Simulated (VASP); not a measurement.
# GaSe in VASP: single point with PBEsol

Aim: the single point of GaSe with PBEsol.

All numbers are computed with VASP 6.6.1; they aren't measurements. Logs are shortened: lines on timing, memory, paths and dates and some standing lists are left out, and cuts for length are marked.

## Step 1: The cell of the first run

The cell holds a slab with vacuum, 12 atoms: a = 3.710 Å, b = 3.710 Å, c = 28.200 Å, α = 90.00°, β = 90.00°, γ = 120.00°.

## Step 2: Single point, PBEsol

Input file INCAR:

```
PREC = Accurate ; ENCUT = 520
EDIFF = 1E-7 ; ISMEAR = 0
SIGMA = 0.01 ; LREAL = False
LASPH = True ; NELM = 60
ALGO = Normal ; ISIF = 2
LWAVE = False ; LCHARG = False
GGA = PS ; NBANDS = 69
LUSENCCL = False
```

Input file KPOINTS:

```
Automatic mesh
0
Gamma
  6 6 1
```

Input file POSCAR:

```
GaSe
1.0
    3.7099474358      0.0000000000      0.0000000000
   -1.8549737179      3.2129087261      0.0000000000
    0.0000000000      0.0000000000     28.2000000000
Se Ga
6 6
Direct
   -0.0000000006      0.0000000006      0.1410117928
   -0.0000000006      0.0000000006      0.3102654066
    0.3333333328      0.6666666672      0.4161313192
    0.3333333328      0.6666666672      0.5851749702
   -0.0000000006      0.0000000006      0.6897883981
   -0.0000000006      0.0000000006      0.8589882072
    0.3333333328      0.6666666672      0.1828513433
    0.3333333328      0.6666666672      0.2684985903
   -0.0000000006      0.0000000006      0.4578659965
   -0.0000000006      0.0000000006      0.5434425254
    0.6666666661      0.3333333339      0.7314975638
    0.6666666661      0.3333333339      0.8171463201
```

Potentials or basis: VASP PAW PBE potentials, release 64 (Se, Ga_d).

Run with:

```bash
> cat potpaw_PBE.64/Se/POTCAR potpaw_PBE.64/Ga_d/POTCAR > POTCAR
> mpirun -np 1 vasp_std > vasp.out
```

OUTCAR:

```text
PREC = Accurate
   ENCUT = 520
   EDIFF = 1E-7
   ISMEAR = 0
   LREAL = False
   LASPH = True
   NELM = 60
   ISIF = 2
   GGA = PS

 ion  position               nearest neighbor table
   1  1.000  0.000  0.141-   7 2.45   7 2.45   7 2.45
   2  1.000  0.000  0.310-   8 2.44   8 2.44   8 2.44
   3  0.333  0.667  0.416-   9 2.44   9 2.44   9 2.44
   4  0.333  0.667  0.585-  10 2.44  10 2.44  10 2.44
   5  1.000  0.000  0.690-  11 2.44  11 2.44  11 2.44
   6  1.000  0.000  0.859-  12 2.45  12 2.45  12 2.45
   7  0.333  0.667  0.183-   8 2.42   1 2.45   1 2.45   1 2.45
   8  0.333  0.667  0.268-   7 2.42   2 2.44   2 2.44   2 2.44
   9  1.000  0.000  0.458-  10 2.41   3 2.44   3 2.44   3 2.44
  10  1.000  0.000  0.543-   9 2.41   4 2.44   4 2.44   4 2.44
  11  0.667  0.333  0.731-  12 2.42   5 2.44   5 2.44   5 2.44
  12  0.667  0.333  0.817-  11 2.42   6 2.45   6 2.45   6 2.45

  LATTYP: Found a hexagonal cell.
 ALAT       =     3.7099474358
 C/A-ratio  =     7.6011858626

  Lattice vectors:

 A1 = (   3.7099474358,   0.0000000000,   0.0000000000)
 A2 = (  -1.8549737179,   3.2129087261,   0.0000000000)
 A3 = (   0.0000000000,   0.0000000000,  28.2000000000)

Analysis of symmetry for initial positions (statically):
=====================================================================
 Subroutine PRICEL returns:
 Original cell was already a primitive cell.

 Routine SETGRP: Setting up the symmetry group for a
 hexagonal supercell.

 Subroutine GETGRP returns: Found  6 space group operations
 (whereof  6 operations were pure point group operations)
 out of a pool of 24 trial point group operations.

The static configuration has the point symmetry C_3v.

Analysis of symmetry for dynamics (positions and initial velocities):
=====================================================================
 Subroutine PRICEL returns:
 Original cell was already a primitive cell.

 Routine SETGRP: Setting up the symmetry group for a
 hexagonal supercell.

 Subroutine GETGRP returns: Found  6 space group operations
 (whereof  6 operations were pure point group operations)
 out of a pool of 24 trial point group operations.

The dynamic configuration has the point symmetry C_3v.

 Subroutine INISYM returns: Found  6 space group operations
 (whereof  6 operations are pure point group operations),
 and found     1 'primitive' translations

----------------------------------------------------------------------------------------

                                     Primitive cell

  volume of cell :     336.1362

  direct lattice vectors                    reciprocal lattice vectors
     3.709947436  0.000000000  0.000000000     0.269545598  0.155622224 -0.000000000
    -1.854973718  3.212908726  0.000000000     0.000000000  0.311244447  0.000000000
     0.000000000  0.000000000 28.200000000     0.000000000 -0.000000000  0.035460993

  length of vectors
     3.709947436  3.709947436 28.200000000     0.311244447  0.311244447  0.035460993

  position of ions in fractional coordinates (direct lattice)
     0.999999999  0.000000001  0.141011793
     0.999999999  0.000000001  0.310265407
     0.333333333  0.666666667  0.416131319
     0.333333333  0.666666667  0.585174970
     0.999999999  0.000000001  0.689788398
     0.999999999  0.000000001  0.858988207
     0.333333333  0.666666667  0.182851343
     0.333333333  0.666666667  0.268498590
     0.999999999  0.000000001  0.457865996
     0.999999999  0.000000001  0.543442525
     0.666666666  0.333333334  0.731497564
     0.666666666  0.333333334  0.817146320

  ion indices of the primitive-cell ions
   primitive index   ion index
                 1           1
                 2           2
                 3           3
                 4           4
                 5           5
                 6           6
                 7           7
                 8           8
                 9           9
                10          10
                11          11
                12          12

----------------------------------------------------------------------------------------

 KPOINTS: Automatic mesh

Automatic generation of k-mesh.
 Grid dimensions read from file:
 generate k-points for:    6    6    1

 Generating k-lattice:

  Cartesian coordinates                     Fractional coordinates (reciprocal lattice)
     0.044924266  0.025937037 -0.000000000     0.166666667 -0.000000000  0.000000000
     0.000000000  0.051874075  0.000000000     0.000000000  0.166666667  0.000000000
     0.000000000 -0.000000000  0.035460993     0.000000000  0.000000000  1.000000000

  Length of vectors
     0.051874075  0.051874075  0.035460993

  Shift w.r.t. Gamma in fractional coordinates (k-lattice)
     0.000000000  0.000000000  0.000000000

 Subroutine IBZKPT returns following result:
 ===========================================

 Found      7 irreducible k-points:

 Following reciprocal coordinates:
            Coordinates               Weight
  0.000000  0.000000  0.000000      1.000000
  0.166667  0.000000  0.000000      6.000000
  0.333333  0.000000  0.000000      6.000000
  0.500000  0.000000  0.000000      3.000000
  0.166667  0.166667  0.000000      6.000000
  0.333333  0.166667  0.000000     12.000000
  0.333333  0.333333  0.000000      2.000000
   k-points           NKPTS =      7   k-points in BZ     NKDIM =      7   number of bands    NBANDS=     69
   number of dos      NEDOS =    301   number of ions     NIONS =     12
   total plane-waves  NPLWV = 164640
   dimension x,y,z NGX =    28 NGY =   28 NGZ =  210
   dimension x,y,z NGXF=    56 NGYF=   56 NGZF=  420
   ions per type =               6   6
   NGX,Y,Z   is equivalent  to a cutoff of  12.55, 12.55, 12.38 a.u.
   NGXF,Y,Z  is equivalent  to a cutoff of  25.09, 25.09, 24.76 a.u.
 SYSTEM =  unknown system
   PREC   = accura    normal or accurate (medium, high low for compatibility)
   ISTART =      0    job   : 0-new  1-cont  2-samecut
   ICHARG =      2    charge: 1-file 2-atom 10-const
   ISPIN  =      1    spin polarized calculation?
   LNONCOLLINEAR =      F non collinear calculations
   LSORBIT =      F    spin-orbit coupling
   LASPH  =      T    aspherical Exc in radial PAW
   ENCUT  =  520.0 eV  38.22 Ry    6.18 a.u.   6.90  6.90 52.43*2*pi/ulx,y,z
   NELM   =     60;   NELMIN=  2; NELMDL= -5     # of ELM steps
   EDIFF  = 0.1E-06   stopping-criterion for ELM
   LREAL  =      F    real-space projection
   EDIFFG = 0.1E-05   stopping-criterion for IOM
   NSW    =      0    number of steps for IOM
   IBRION =     -1    ionic relax: 0-MD 1-quasi-New 2-CG
   NFREE  =      0    steps in history (QN), initial steepest desc. (CG)
   ISIF   =      2    stress and relaxation
   ISYM   =      2    0-nonsym 1-usesym 2-fastsym
   POTIM  = 0.5000    time-step for ionic-motion
   TEBEG  =    0.0;   TEEND  =   0.0 temperature during run
   PSTRESS=    0.0 pullay stress
   NELECT =     114.0000    total number of electrons
   NUPDOWN=      -1.0000    fix difference up-down
   EMIN   =  10.00;   EMAX   =-10.00  energy-range for DOS
   EFERMI =   0.00;   METHOD = LEGACY
   ISMEAR =     0;   SIGMA  =   0.01  broadening in eV -4-tet -1-fermi 0-gaus
   EFERMI_NEDOS =   21; number of points for ismear=-14 and -15
   IALGO  =     38    algorithm
   IMIX   =      4    mixing-type and parameters
     AMIX     =   0.40;   BMIX     =  1.00
     AMIX_MAG =   1.60;   BMIX_MAG =  1.00
  volume/ion in A,a.u.               =      28.01       189.03
  Fermi-wavevector in a.u.,A,eV,Ry     =   1.141663  2.157431 17.733766  1.303395
  Thomas-Fermi vector in A             =   2.278363
   LORBIT       =      0    0 simple, 1 ext, 2 COOP (PROOUT), +10 PAW based schemes
   GGA     = PS    functional components
   LHFCALC =     F    Hartree Fock is set to
   AEXX    =    0.0000 exact exchange contribution
   IVDW    =     0    specifies the selected vdW correction
   LEPSILON=     F    determine dielectric tensor
   LRPA    =     F    only Hartree local field effects (RPA)
 non-spin polarized calculation
 Gauss-broadening in eV      SIGMA  =   0.01
  energy-cutoff  :      520.00
  volume of cell :      336.14
 maximum number of plane-waves:      9093
 NGX is ok and might be reduce to    28
   NGX = 13   NGY = 13   NGZ =105

 number of electron     114.0000018 magnetization

 Free energy of the ion-electron system (eV)
  ---------------------------------------------------
  ext. energy  EPLUGINS =         0.00000000
  ---------------------------------------------------
  free energy    TOTEN  =       -49.73024033 eV

  energy without entropy =      -49.73024033  energy(sigma->0) =      -49.73024033

 E-fermi :   2.1171     XC(G=0):  -8.3341

 val. band max:        2.0462850857   @ k =   0.0000   0.0000   0.0000
 cond. band min:       3.3789341338   @ k =   0.5000   0.0000   0.0000
 fundamental gap:      1.3326490481
 Fermi energy:         2.1171340883

 k-point     1 :       0.0000    0.0000    0.0000
  band No.  band energies     occupation
      1     -12.9489      2.00000
      2     -12.9231      2.00000
      3     -12.8932      2.00000
      4     -12.8097      2.00000
      5     -12.8097      2.00000
      6     -12.7864      2.00000
[... 61 lines left out ...]
     68       6.3533      0.00000
     69       6.3533      0.00000

 k-point     2 :       0.1667    0.0000    0.0000
  band No.  band energies     occupation
      1     -12.9608      2.00000
      2     -12.9344      2.00000
      3     -12.9054      2.00000
      4     -12.8842      2.00000
      5     -12.8599      2.00000
      6     -12.8413      2.00000
[... 61 lines left out ...]
     68       6.7417      0.00000
     69       6.7875      0.00000

 k-point     3 :       0.3333    0.0000    0.0000
  band No.  band energies     occupation
      1     -13.0267      2.00000
      2     -12.9999      2.00000
      3     -12.9711      2.00000
      4     -12.9371      2.00000
      5     -12.9095      2.00000
      6     -12.9058      2.00000
[... 61 lines left out ...]
     68       6.5695      0.00000
     69       6.7825      0.00000

 k-point     4 :       0.5000    0.0000    0.0000
  band No.  band energies     occupation
      1     -13.0578      2.00000
      2     -13.0321      2.00000
      3     -13.0029      2.00000
      4     -12.9701      2.00000
      5     -12.9417      2.00000
      6     -12.9130      2.00000
[... 61 lines left out ...]
     68       6.0988      0.00000
     69       6.2061      0.00000

 k-point     5 :       0.1667    0.1667    0.0000
  band No.  band energies     occupation
      1     -13.0064      2.00000
      2     -12.9792      2.00000
      3     -12.9507      2.00000
      4     -12.9161      2.00000
      5     -12.9070      2.00000
      6     -12.8871      2.00000
[... 61 lines left out ...]
     68       7.0963      0.00000
     69       7.2065      0.00000

 k-point     6 :       0.3333    0.1667    0.0000
  band No.  band energies     occupation
      1     -13.0496      2.00000
      2     -13.0239      2.00000
      3     -12.9947      2.00000
      4     -12.9656      2.00000
      5     -12.9371      2.00000
      6     -12.9087      2.00000
[... 61 lines left out ...]
     68       6.8177      0.00000
     69       6.8801      0.00000

 k-point     7 :       0.3333    0.3333    0.0000
  band No.  band energies     occupation
      1     -13.0552      2.00000
      2     -13.0301      2.00000
      3     -13.0006      2.00000
      4     -12.9758      2.00000
      5     -12.9473      2.00000
      6     -12.9184      2.00000
[... 61 lines left out ...]
     68       7.1175      0.00000
     69       7.2680      0.00000

------------------------ aborting loop because EDIFF is reached ----------------------------------------

  FORCE on cell =-STRESS in cart. coord.  units (eV):
  Direction    XX          YY          ZZ          XY          YZ          ZX
  --------------------------------------------------------------------------------------
  -------------------------------------------------------------------------------------
  Total        3.2924577      3.2924577      2.6892877      0.0000000     -0.0000000      0.0000000
  in kB       15.6933453     15.6933453     12.8183637      0.0000000     -0.0000000      0.0000000
  external PRESSURE =      14.7350181 kB  Pullay stress =       0.0000000 kB

 VOLUME and BASIS-vectors are now :
 -----------------------------------------------------------------------------
  energy-cutoff  :      520.00
  volume of cell :      336.14
      direct lattice vectors                 reciprocal lattice vectors
     3.709947436  0.000000000  0.000000000     0.269545598  0.155622224 -0.000000000
    -1.854973718  3.212908726  0.000000000     0.000000000  0.311244447  0.000000000
     0.000000000  0.000000000 28.200000000     0.000000000 -0.000000000  0.035460993

 POSITION                                       TOTAL-FORCE (eV/Angst)
 -----------------------------------------------------------------------------------
      3.70995      0.00000      3.97653         0.000000     -0.000000     -0.090444
      3.70995      0.00000      8.74948         0.000000      0.000000      0.012299
     -0.00000      2.14194     11.73490         0.000000     -0.000000     -0.017194
     -0.00000      2.14194     16.50193         0.000000      0.000000      0.023149
      3.70995      0.00000     19.45203        -0.000000      0.000000     -0.013004
      3.70995      0.00000     24.22347        -0.000000     -0.000000      0.090876
     -0.00000      2.14194      5.15641         0.000000     -0.000000     -0.019647
     -0.00000      2.14194      7.57166        -0.000000     -0.000000     -0.049326
      3.70995      0.00000     12.91182         0.000000     -0.000000      0.033606
      3.70995      0.00000     15.32508         0.000000      0.000000     -0.033862
      1.85497      1.07097     20.62823        -0.000000      0.000000      0.045869
      1.85497      1.07097     23.04353         0.000000     -0.000000      0.017680
 -----------------------------------------------------------------------------------
    total drift:                                0.000014     -0.000008     -0.001789

  FREE ENERGIE OF THE ION-ELECTRON SYSTEM (eV)
  ---------------------------------------------------
  free  energy   TOTEN  =       -49.7302403298 eV

  energy  without entropy=      -49.7302403298  energy(sigma->0) =      -49.73024033
```

It took 93 s on 1 × NVIDIA H100 80GB with 1 thread of AMD EPYC 7R13 (Zen 3), shared host; peak memory 1.4 GiB.

What came out:

- Free energy: -49.7302 eV
- Largest force: 0.091 eV/Å
- Band gap on the k mesh: 1.33 eV, indirect (least direct gap 1.41 eV)

Forces on the atoms (eV/Å):
```
Se   0.000  0.000 -0.090
Se   0.000  0.000  0.012
Se   0.000  0.000 -0.017
Se   0.000  0.000  0.023
Se   0.000  0.000 -0.013
Se   0.000  0.000  0.091
Ga   0.000  0.000 -0.020
Ga   0.000  0.000 -0.049
Ga   0.000  0.000  0.034
Ga   0.000  0.000 -0.034
Ga   0.000  0.000  0.046
Ga   0.000  0.000  0.018
```

Caveat: the PAW data sets were made with another functional, which shifts forces and pressure a little.
